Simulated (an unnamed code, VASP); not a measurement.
# Cross-check of ZrSiTe between VASP and the unnamed code, part 2 of 2

Aim: how closely do two programs agree when they are given the same cell, functional and k mesh?  The structure shown is the end of the unnamed-code relaxation below.

VASP 6.6.1 and the unnamed code.

So far. Step 3 (VASP: single point, LDA): The run ends at a pressure of -3.05 GPa, with forces up to 0.020 eV/Å.

## (5) the unnamed code: relaxation, PBEsol

Level of this step: the unnamed code beside VASP: Kohn-Sham DFT, plane waves, PBEsol (unnamed code).

This run makes the geometry at which the two programs are then compared. The cell compared in this pair holds 125.18 Å³, against 130.17 Å³ for the pair before.

The structure compared here is the end of the unnamed-code relaxation.

Contents of input.yaml:

```yaml
crystal:
  lattice:
    - [3.69, 0.0, 0.0]
    - [0.0, 3.69, 0.0]
    - [0.0, 0.0, 9.56]
  atoms:
    - { symbol: Zr, position: [0.0, 0.5, 0.23] }
    - { symbol: Zr, position: [0.5, 0.0, 0.77] }
    - { symbol: Si, position: [0.0, 0.0, 0.0] }
    - { symbol: Si, position: [0.5, 0.5, 0.0] }
    - { symbol: Te, position: [0.0, 0.5, 0.64] }
    - { symbol: Te, position: [0.5, 0.0, 0.36] }
hamiltonian:
  xc: pbesol
kpoints:
  mp_grid: { grid: [10, 10, 4] }
scf:
  occupations: { method: fermi_dirac, width: 0.05 }
  convergence: { dr2_threshold: 1.0e-09 }
relax:
  max_steps: 40
  cell: {}
  f_tol: 0.005
```

On the command line:

```console
$ dft run input.yaml --threads 2 --pin off --max-ram 4096MiB --backend cpu --events-out ev --progress --plain --runs-dir out
```

Numbers of over 12 decimals in the logs are rounded to 6 here.

Log:

```text
[...]
cell:  # Å, volume = 125.1850 Å³
    - [3.689428, 0, 0.0]
    - [0, 3.689428, 0.0]
    - [0.0, 0.0, 9.196744]
  atoms:
    - { symbol: Zr, position: [0, 0.5, 0.229392] }
    - { symbol: Zr, position: [0.5, 0, 0.770608] }
    - { symbol: Si, position: [0, 0, 0] }
    - { symbol: Si, position: [0.5, 0.5, 0] }
    - { symbol: Te, position: [0, 0.5, 0.634456] }
    - { symbol: Te, position: [0.5, 0, 0.365544] }
[key lines of the parts left out:]
SCF converged after 4 iterations
Free energy (F): -23308.588037 eV
Fermi energy:    12.826869 eV
P = ⅓ Tr σ = 0.0012 GPa (0.012 kbar)
```

It took 52 s on 2 threads of Arm Neoverse V2, shared host; peak memory 0.57 GiB.

## (6) VASP: single point, PBEsol

The same cell, functional, mesh and smearing now go to VASP, with its own data sets and cutoff.

Contents of INCAR:

```
SYSTEM = ZrSiTe
PREC = Accurate
ENCUT = 400
EDIFF = 1E-06
NELM = 100
ISMEAR = -1
SIGMA = 0.05
LREAL = .FALSE.
ALGO = Normal
GGA = PS
NBANDS = 28
LORBIT = 11
LWAVE = .FALSE.
LCHARG = .FALSE.
KPAR = 2
ISIF = 2
```

Contents of POSCAR:

```
ZrSiTe
1.0
    3.6894281382      0.0000000000      0.0000000000
    0.0000000000      3.6894281382      0.0000000000
    0.0000000000      0.0000000000      9.1967437485
Zr Si Te
2 2 2
Direct
    0.0000000000      0.5000000000      0.2293921951
    0.5000000000      0.0000000000      0.7706078049
    0.0000000000      0.0000000000      0.0000000000
    0.5000000000      0.5000000000      0.0000000000
    0.0000000000      0.5000000000      0.6344564006
    0.5000000000      0.0000000000      0.3655435994
```

Contents of KPOINTS:

```
Automatic mesh
0
Gamma
10 10 4
0 0 0
```

The projector-augmented-wave data sets are Zr_sv, Si and Te (PBE family, release 64).

On the command line:

```console
$ mpirun -np 2 vasp_std
```

Log:

```text
[banner, memory and clock lines left out]
running    2 mpi-ranks, on    1 nodes
[...]
|                                                                             |
|               ----> ADVICE to this user running VASP <----                  |
|                                                                             |
|     You enforced a specific xc type in the INCAR file but a different       |
|     [... a line on the potential file left out ...]
|     I HOPE YOU KNOW WHAT YOU ARE DOING!                                     |
|                                                                             |

 LDA part: xc-table for (Slater+PW92), standard interpolation
 POSCAR, INCAR and KPOINTS ok, starting setup
[...]
entering main loop
       N       E                     dE             d eps       ncg     rms          rms(c)
DAV:   1     0.273345870959E+03    0.27335E+03   -0.18192E+04  3536   0.116E+03
DAV:   2    -0.209140271365E+02   -0.29426E+03   -0.28846E+03  4304   0.316E+02
DAV:   3    -0.427214717679E+02   -0.21807E+02   -0.21598E+02  5900   0.679E+01
DAV:   4    -0.441504054046E+02   -0.14289E+01   -0.14265E+01  5064   0.165E+01
[...]
DAV:  11    -0.420011624386E+02    0.12822E-03   -0.53517E-04  4380   0.129E-01    0.314E-02
DAV:  12    -0.420011616450E+02    0.79361E-06   -0.49255E-05  5276   0.317E-02    0.155E-02
DAV:  13    -0.420011624656E+02   -0.82055E-06   -0.47198E-06  3876   0.102E-02
   1 F= -.42001162E+02 E0= -.41998152E+02  d E =-.602114E-02
```

Parts of OUTCAR (step 6):

```text
  Total        0.0653501      0.0653501      0.0191087      0.0000000      0.0000000      0.0000000
  in kB        0.8363823      0.8363823      0.2445626      0.0000000      0.0000000      0.0000000
  external PRESSURE =       0.6391091 kB  Pullay stress =       0.0000000 kB

 POSITION                                       TOTAL-FORCE (eV/Angst)
 -----------------------------------------------------------------------------------
      0.00000      1.84471      2.10966         0.000000      0.000000      0.001375
      1.84471      0.00000      7.08708         0.000000      0.000000     -0.001375
      0.00000      0.00000      0.00000         0.000000      0.000000      0.000000
      1.84471      1.84471      0.00000         0.000000     -0.000000      0.000000
      0.00000      1.84471      5.83493         0.000000      0.000000     -0.019540
      1.84471      0.00000      3.36181         0.000000      0.000000      0.019540
 -----------------------------------------------------------------------------------
    total drift:                                0.000000      0.000000     -0.000000

  FREE ENERGIE OF THE ION-ELECTRON SYSTEM (eV)
  ---------------------------------------------------
  free  energy   TOTEN  =       -42.0011624656 eV

  energy  without entropy=      -41.9951413299  energy(sigma->0) =      -41.99815190

[... 1 part as in an earlier step ...]

[... 2 further parts left out ...]
[key lines of the parts left out:]
E-fermi :   9.3356
```

The run ends at a pressure of 0.06 GPa, with forces up to 0.020 eV/Å.

## (7) Comparison

What differs besides the data sets and the points named for the pairs above, as far as they apply: the unnamed code makes its cores anew for this functional, VASP keeps those of its PBE data sets; VASP leaves aspherical gradient terms in its spheres out (LASPH is not set), the unnamed code keeps them; the unnamed code's pressure holds a Pulay correction, VASP's none. Total energies have different zeros and are not compared.

Compared:

| quantity | unnamed code | VASP | difference |
| --- | --- | --- | --- |
| pressure (GPa) | 0.00 | 0.06 | -0.06 |

At this near-relaxed geometry the largest component of a force difference is 17 meV/Å.

## (8) Further runs

How far does this hang on the set-up? Further runs change one program's set-up at a time, as the table lists.

| run | difference in pressure (GPa) |
| --- | --- |
| as above | -0.063 |
| VASP with the data sets Zr_sv_GW, Si_GW and Te_GW and a cutoff of 560 eV | 0.16 |

## (9) Summary of results

```yaml
r_m_s_force_difference_single_point_lda: 7.2 meV/Å
difference_in_pressure_single_point_pbesol: -0.063 GPa
```

What this shows: The r.m.s. force difference is 7.2 meV/Å (single point, LDA), within the 12 meV/Å picked in this series as the mark of a large difference. For single point, PBEsol: VASP with the data sets Zr_sv_GW, Si_GW and Te_GW and a cutoff of 560 eV turns the difference in pressure from -0.063 to 0.16 GPa, so VASP's own sets bracket the unnamed code's value. Differences of this kind measure data sets and numerical settings, not the functional's error against experiment.

[Lines on the potential files, build, host, timing and source positions are cut from VASP's logs without a mark.]

[Logs are printed without paths, hosts, clocks, repeated set-up lines and the standing remarks that a program may print on its own settings, such as how far it seeks lower states.]

[Hosts, paths, dates, database ids (printed as entryN), source tags and the programs' standing remarks are cut or masked in the printed files.]
